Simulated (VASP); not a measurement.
# Au (Gold): molecular dynamics

Wanted: temperature and structure of Au (Gold) along a short trajectory. The start is a cell from a database of measured crystal structures.

Program: VASP 6.6.1. Level of theory: PBE; plane waves and PAW (Au). Results are calculated unless marked as measured.

The database entry behind the starting cell differs from later determinations by our own check (0.1 to 0.3 % short, probably kX units), so it need not match the best structure at ambient conditions.

### 1. The structure

It takes space group Fm-3m (No. 225, cubic). Conventional cell: a = 4.070 Å, b = 4.070 Å, c = 4.070 Å, α = 90.00°, β = 90.00°, γ = 90.00°. Au has 12 Au at 2.88 Å nearest.

### 2. Relax the host

The later steps need the crystal at this functional's own lattice; a raised cutoff keeps the stress reliable while the cell changes.

File INCAR:

```
SYSTEM = Au
PREC = Accurate
ENCUT = 350
EDIFF = 1E-06
NELM = 120
ISMEAR = 0
SIGMA = 0.1
LREAL = .FALSE.
ALGO = Normal
GGA = PE
NBANDS = 11
LORBIT = 11
LWAVE = .FALSE.
LCHARG = .FALSE.
KPAR = 4
IBRION = 2
NSW = 40
ISIF = 3
EDIFFG = -0.02
POTIM = 0.4
```

File POSCAR:

```
Au
1.0
    0.0000000000      2.0350000000      2.0350000000
    2.0350000000      0.0000000000      2.0350000000
    2.0350000000      2.0350000000      0.0000000000
Au
1
Direct
    0.0000000000      0.0000000000      0.0000000000
```

File KPOINTS:

```
Automatic mesh
0
Gamma
8 8 8
0 0 0
```

The projector-augmented-wave data sets are Au (PBE family, release 64).

On the command line:

```console
mpirun -np 4 vasp_std
```

The log of the run:

```text
[banner, memory and clock lines left out]
running    4 mpi-ranks, on    1 nodes
 distrk:  each k-point on    1 cores,    4 groups
 distr:  one band on    1 cores,    1 groups

 POSCAR found type information on POSCAR Au
 POSCAR found :  1 types and       1 ions
 LDA part: xc-table for (Slater+PW92), standard interpolation
 POSCAR, INCAR and KPOINTS ok, starting setup
 FFT: planning ... GRIDC
 FFT: planning ... GRID_SOFT
 FFT: planning ... GRID
 WAVECAR not read
 entering main loop
       N       E                     dE             d eps       ncg     rms          rms(c)
DAV:   1     0.325546838230E+02    0.32555E+02   -0.45027E+03   718   0.636E+02
DAV:   2    -0.305929225455E+01   -0.35614E+02   -0.33854E+02   731   0.152E+02
DAV:   3    -0.340648075284E+01   -0.34719E+00   -0.34698E+00   727   0.146E+01
DAV:   4    -0.340774798476E+01   -0.12672E-02   -0.12672E-02   707   0.102E+00
DAV:   5    -0.340775773438E+01   -0.97496E-05   -0.97499E-05   734   0.844E-02    0.986E+00
DAV:   6    -0.316961733977E+01    0.23814E+00   -0.65824E-01   656   0.693E+00    0.621E+00
DAV:   7    -0.314957597377E+01    0.20041E-01   -0.73194E-02   704   0.232E+00    0.278E+00
DAV:   8    -0.314728724112E+01    0.22887E-02   -0.19302E-03   680   0.385E-01    0.241E-01
DAV:   9    -0.314728085253E+01    0.63886E-05   -0.69445E-06   728   0.239E-02    0.131E-02
DAV:  10    -0.314728585867E+01   -0.50061E-05   -0.20878E-06   704   0.139E-02    0.105E-03
DAV:  11    -0.314728588856E+01   -0.29885E-07   -0.34271E-08   364   0.150E-03
   1 F= -.31472859E+01 E0= -.31457222E+01  d E =-.314729E+01
 curvature:   0.00 expect dE= 0.000E+00 dE for cont linesearch  0.000E+00
 trial: gam= 0.00000 g(F)=  0.469E-64 g(S)=  0.152E+00 ort = 0.000E+00 (trialstep = 0.100E+01)
 search vector abs. value=  0.152E+00
 bond charge predicted
       N       E                     dE             d eps       ncg     rms          rms(c)
DAV:   1    -0.522711319057E+01   -0.20798E+01   -0.39054E+01   650   0.605E+01    0.108E+01
DAV:   2    -0.325013639536E+01    0.19770E+01   -0.55357E+00   647   0.198E+01    0.504E+00
DAV:   3    -0.314983314961E+01    0.10030E+00   -0.39958E-01   683   0.518E+00    0.398E+00
DAV:   4    -0.314810190695E+01    0.17312E-02   -0.91252E-03   659   0.707E-01    0.927E-01
DAV:   5    -0.314774605814E+01    0.35585E-03   -0.37135E-03   706   0.378E-01    0.128E-02
DAV:   6    -0.314777682752E+01   -0.30769E-04   -0.51377E-05   697   0.517E-02    0.823E-03
DAV:   7    -0.314777874411E+01   -0.19166E-05   -0.28552E-06   692   0.154E-02    0.601E-03
DAV:   8    -0.314777855691E+01    0.18720E-06   -0.94014E-08   331   0.277E-03
   2 F= -.31477786E+01 E0= -.31462388E+01  d E =-.492668E-03
 trial-energy change:   -0.000493  1 .order   -0.012680   -0.151892    0.126531
 step:   0.4800(harm=  0.5455)  dis= 0.00000  next Energy=    -3.182391 (dE=-0.351E-01)
 bond charge predicted
       N       E                     dE             d eps       ncg     rms          rms(c)
DAV:   1    -0.376561038166E+01   -0.61783E+00   -0.10505E+01   656   0.306E+01    0.457E+00
DAV:   2    -0.320013137697E+01    0.56548E+00   -0.18237E+00   653   0.109E+01    0.131E+00
DAV:   3    -0.318101234199E+01    0.19119E-01   -0.84629E-02   701   0.227E+00    0.103E+00
DAV:   4    -0.318163053576E+01   -0.61819E-03   -0.51809E-03   653   0.418E-01    0.211E-01
DAV:   5    -0.318151766537E+01    0.11287E-03   -0.13119E-04   668   0.779E-02    0.244E-02
DAV:   6    -0.318152632044E+01   -0.86551E-05   -0.14666E-06   695   0.914E-03    0.177E-03
DAV:   7    -0.318152685854E+01   -0.53809E-06   -0.13464E-07   361   0.306E-03
   3 F= -.31815269E+01 E0= -.31799789E+01  d E =-.342410E-01
 curvature:  -0.27 expect dE=-0.250E-05 dE for cont linesearch -0.250E-05
 trial: gam= 0.00000 g(F)=  0.108E-62 g(S)=  0.935E-05 ort =-0.119E-02 (trialstep = 0.896E+00)
 search vector abs. value=  0.935E-05
 reached required accuracy - stopping structural energy minimisation
```

The job ended after 1.8 s (4 MPI ranks of Intel Xeon 6975P-C (Granite Rapids), shared host; peak memory 0.46 GiB).

Lines that name or quote the potential files are left out of all logs, and their timing lines are given in words.

From OUTCAR (step 2):

```text
ion  position               nearest neighbor table
   1  0.000  0.000  0.000-

  LATTYP: Found a face centered cubic cell.
 ALAT       =     4.0700000000

 Subroutine GETGRP returns: Found 48 space group operations
 (whereof 48 operations were pure point group operations)

The static configuration has the point symmetry O_h .

 Found     29 irreducible k-points:

   k-points           NKPTS =     29   k-points in BZ     NKDIM =     29   number of bands    NBANDS=     11

   dimension x,y,z NGX =    18 NGY =   18 NGZ =   18
   dimension x,y,z NGXF=    36 NGYF=   36 NGZF=   36

   ENCUT  =  350.0 eV  25.72 Ry    5.07 a.u.   4.39  4.39  4.39*2*pi/ulx,y,z

   NELECT =      11.0000    total number of electrons

 k-points in reciprocal lattice and weights: Automatic mesh
   0.00000000  0.00000000  0.00000000       0.002
   0.12500000  0.00000000  0.00000000       0.016
   0.25000000  0.00000000  0.00000000       0.016
   0.37500000  0.00000000  0.00000000       0.016
   0.50000000  0.00000000  0.00000000       0.008
   0.12500000  0.12500000  0.00000000       0.012
   0.25000000  0.12500000  0.00000000       0.047
   0.37500000  0.12500000  0.00000000       0.047
   0.50000000  0.12500000  0.00000000       0.047
[...]
-0.37500000  0.50000000  0.12500000       0.023
  -0.25000000  0.50000000  0.25000000       0.012

 average (electrostatic) potential at core
       1 -64.7867

 E-fermi :   8.5372

 k-point     1 :       0.0000    0.0000    0.0000
  band No.  band energies     occupation
    ...
      2       4.2164      2.00000
      3       4.2164      2.00000
      4       4.2164      2.00000
      5       5.6019      2.00000
      6       5.6019      2.00000
      7      23.2149      0.00000
      8      26.9135      0.00000
      9      26.9135      0.00000
     10      26.9135      0.00000
     11      31.6537      0.00000

 k-point     2 :       0.1250    0.0000    0.0000
  band No.  band energies     occupation
    ...
      2       4.0812      2.00000
      3       4.3677      2.00000
      4       4.3677      2.00000
      5       5.5502      2.00000
      6       5.5502      2.00000
      7      23.5071      0.00000
      8      24.4265      0.00000
      9      27.4388      0.00000
     10      27.4388      0.00000
     11      31.4355      0.00000

 k-point     3 :       0.2500    0.0000    0.0000
  band No.  band energies     occupation
    ...
      2       4.1116      2.00000
      3       4.4747      2.00000
      4       4.4747      2.00000
      5       5.7571      2.00000
      6       5.7571      2.00000
      7      19.4638      0.00000
      8      24.1716      0.00000
      9      27.9746      0.00000
     10      27.9746      0.00000
     11      29.9789      0.00000

  Total       -0.0089867     -0.0089867     -0.0089867     -0.0000000      0.0000000      0.0000000
  in kB       -0.8021044     -0.8021044     -0.8021044     -0.0000000      0.0000000      0.0000000
  external PRESSURE =      -0.8021044 kB  Pullay stress =       0.0000000 kB

  energy-cutoff  :      350.00
  volume of cell :       17.95
      direct lattice vectors                 reciprocal lattice vectors
    -0.000000000  2.078177925  2.078177925    -0.240595376  0.240595376  0.240595376
     2.078177925 -0.000000000  2.078177925     0.240595376 -0.240595376  0.240595376
     2.078177925  2.078177925 -0.000000000     0.240595376  0.240595376 -0.240595376

 POSITION                                       TOTAL-FORCE (eV/Angst)
 -----------------------------------------------------------------------------------
      0.00000     -0.00000      0.00000        -0.000000     -0.000000      0.000000
 -----------------------------------------------------------------------------------
    total drift:                                0.000000      0.000000      0.000000

  FREE ENERGIE OF THE ION-ELECTRON SYSTEM (eV)
  ---------------------------------------------------
  free  energy   TOTEN  =        -3.1815268585 eV

  energy  without entropy=       -3.1784308991  energy(sigma->0) =       -3.17997888

 reached required accuracy - stopping structural energy minimisation

 total charge
# of ion       s       p       d       tot
------------------------------------------
    1        0.527   0.313   8.759   9.599

[... 3 further parts left out ...]
```

CONTCAR:

```
Au
   1.00000000000000
    -0.0000000000000000    2.0781779246279655    2.0781779246279655
     2.0781779246279655   -0.0000000000000000    2.0781779246279655
     2.0781779246279655    2.0781779246279655   -0.0000000000000000
  Au
     1
Direct
     0.0000000000000000    0.0000000000000000    0.0000000000000000
```

This run has no spin polarisation. Its electron count is odd, so without a moment it is a metal by construction. The k-mesh is coarse for a metal. The run keeps the 48 symmetry operations of its start, so it cannot find a distortion of lower symmetry.

Step by step:

```csv
step,energy less that of the first step (eV),largest force (eV/Å),pressure (GPa),volume (Å³)
1,0.0000,0.0000,10.89,16.85
2,-0.0005,0.0000,-7.97,19.19
3,-0.0342,0.0000,-0.08,17.95
```

```csv
"conventional cell, symmetrised",before,after,change
a (Å),4.070,4.156,+2.1 %
b (Å),4.070,4.156,+2.1 %
c (Å),4.070,4.156,+2.1 %
volume (Å³/atom),16.85,17.95,+6.5 %
```

Final coordinates:

```xyz
1
Lattice="0.0000 2.0782 2.0782 2.0782 0.0000 2.0782 2.0782 2.0782 0.0000" Properties=species:S:1:pos:R:3 pbc="T T T"
Au    0.0000    0.0000    0.0000
```

This step gave:

```
electronic cycles                               : 26
electrons                                       : 11
free energy (TOTEN)                             : -3.182 eV
energy at zero smearing                         : -3.180 eV
Fermi energy                                    : 8.537 eV
labelled metallic, from the levels on this mesh : yes
```

The run ended after 3 ionic steps, 0.034 eV below its first step, once forces and stress met EDIFFG = -0.02.

### 3. Relax the host again, on a new basis

The volume changed by more than 5 %, so the plane waves of the start no longer fit; a second relaxation removes that error.

Edit INCAR of step 2 so:

```diff
@@ -16,3 +16,3 @@
 IBRION = 2
-NSW = 40
+NSW = 30
 ISIF = 3
```

File POSCAR:

```
Au
1.0
    0.0000000000      2.0781779246      2.0781779246
    2.0781779246      0.0000000000      2.0781779246
    2.0781779246      2.0781779246      0.0000000000
Au
1
Direct
    0.0000000000      0.0000000000      0.0000000000
```

KPOINTS is that of step 2.

On the command line:

```console
mpirun -np 4 vasp_std
```

The log of the run:

```text
[... set-up lines as in an earlier step ...]
 entering main loop
       N       E                     dE             d eps       ncg     rms          rms(c)
DAV:   1     0.287650073256E+02    0.28765E+02   -0.44118E+03   758   0.618E+02
DAV:   2    -0.313776074586E+01   -0.31903E+02   -0.29653E+02   722   0.141E+02
DAV:   3    -0.344453461949E+01   -0.30677E+00   -0.30666E+00   710   0.133E+01
DAV:   4    -0.344550650756E+01   -0.97189E-03   -0.97187E-03   710   0.892E-01
DAV:   5    -0.344551397959E+01   -0.74720E-05   -0.74714E-05   728   0.764E-02    0.808E+00
DAV:   6    -0.320533010129E+01    0.24018E+00   -0.72402E-01   665   0.711E+00    0.526E+00
DAV:   7    -0.318954766988E+01    0.15782E-01   -0.56801E-02   716   0.201E+00    0.262E+00
DAV:   8    -0.318765753003E+01    0.18901E-02   -0.10522E-03   674   0.272E-01    0.219E-01
DAV:   9    -0.318765110800E+01    0.64220E-05   -0.60532E-06   730   0.209E-02    0.139E-02
DAV:  10    -0.318765691815E+01   -0.58101E-05   -0.27319E-06   692   0.167E-02    0.248E-03
DAV:  11    -0.318765691248E+01    0.56664E-08   -0.45563E-08   346   0.173E-03
   1 F= -.31876569E+01 E0= -.31861092E+01  d E =-.318766E+01
 curvature:   0.00 expect dE= 0.000E+00 dE for cont linesearch  0.000E+00
 trial: gam= 0.00000 g(F)=  0.176E-64 g(S)=  0.103E-04 ort = 0.000E+00 (trialstep = 0.100E+01)
 search vector abs. value=  0.103E-04
 reached required accuracy - stopping structural energy minimisation
```

Run time: 1 s. Hardware: 4 MPI ranks; peak memory 0.43 GiB; 2.4 s of CPU time.

Parts of OUTCAR (step 3):

```text
  LATTYP: Found a face centered cubic cell.
 ALAT       =     4.1563558492

The static configuration has the point symmetry O_h .

 Found     29 irreducible k-points:

   ENCUT  =  350.0 eV  25.72 Ry    5.07 a.u.   4.48  4.48  4.48*2*pi/ulx,y,z

   NELECT =      11.0000    total number of electrons

 E-fermi :   8.5369

 k-point     1 :       0.0000    0.0000    0.0000
  band No.  band energies     occupation
    ...
      2       4.2157      2.00000
      3       4.2157      2.00000
      4       4.2157      2.00000
      5       5.6000      2.00000
      6       5.6000      2.00000
      7      23.2146      0.00000
      8      26.9137      0.00000
      9      26.9137      0.00000
     10      26.9137      0.00000
     11      31.6536      0.00000

 k-point     2 :       0.1250    0.0000    0.0000
  band No.  band energies     occupation
    ...
      2       4.0803      2.00000
      3       4.3672      2.00000
      4       4.3672      2.00000
      5       5.5494      2.00000
      6       5.5494      2.00000
      7      23.5068      0.00000
      8      24.4266      0.00000
      9      27.4389      0.00000
     10      27.4389      0.00000
     11      31.4358      0.00000

  Total        0.0094521      0.0094521      0.0094521     -0.0000000      0.0000000      0.0000000
  in kB        0.8436449      0.8436449      0.8436449     -0.0000000      0.0000000      0.0000000
  external PRESSURE =       0.8436449 kB  Pullay stress =       0.0000000 kB

  energy-cutoff  :      350.00
  volume of cell :       17.95
      direct lattice vectors                 reciprocal lattice vectors
     0.000000000  2.078177925  2.078177925    -0.240595376  0.240595376  0.240595376
     2.078177925  0.000000000  2.078177925     0.240595376 -0.240595376  0.240595376
     2.078177925  2.078177925  0.000000000     0.240595376  0.240595376 -0.240595376

 POSITION                                       TOTAL-FORCE (eV/Angst)
 -----------------------------------------------------------------------------------
      0.00000      0.00000      0.00000        -0.000000     -0.000000     -0.000000
 -----------------------------------------------------------------------------------
    total drift:                                0.000000     -0.000000      0.000000

  FREE ENERGIE OF THE ION-ELECTRON SYSTEM (eV)
  ---------------------------------------------------
  free  energy   TOTEN  =        -3.1876569125 eV

  energy  without entropy=       -3.1845614417  energy(sigma->0) =       -3.18610918

 total charge
# of ion       s       p       d       tot
------------------------------------------
    1        0.527   0.313   8.760   9.600

[... 6 parts as in an earlier step ...]

[... 5 further parts left out ...]
```

CONTCAR:

```
Au
   1.00000000000000
     0.0000000000000000    2.0781779245999998    2.0781779245999998
     2.0781779245999998    0.0000000000000000    2.0781779245999998
     2.0781779245999998    2.0781779245999998    0.0000000000000000
  Au
     1
Direct
     0.0000000000000000    0.0000000000000000    0.0000000000000000
```

Little changed from the start: no atom moved by 0.005 Å and no cell edge by 0.1 %.

This step gave:

```
electronic cycles       : 11
free energy (TOTEN)     : -3.188 eV
energy at zero smearing : -3.186 eV
```

The start already met the threshold, so nothing moved.

(Part 1 of 3 ends here.)

[Lines on the potential files, build, host, timing and source positions are cut from VASP's logs without a mark.]

[Logs are printed without paths, hosts, clocks, repeated set-up lines and the standing remarks that a program may print on its own settings, such as how far it seeks lower states.]

[Hosts, paths, dates, database ids (printed as entryN), source tags and the programs' standing remarks are cut or masked in the printed files.]

[Runs that stopped without an error message from VASP are left out.]
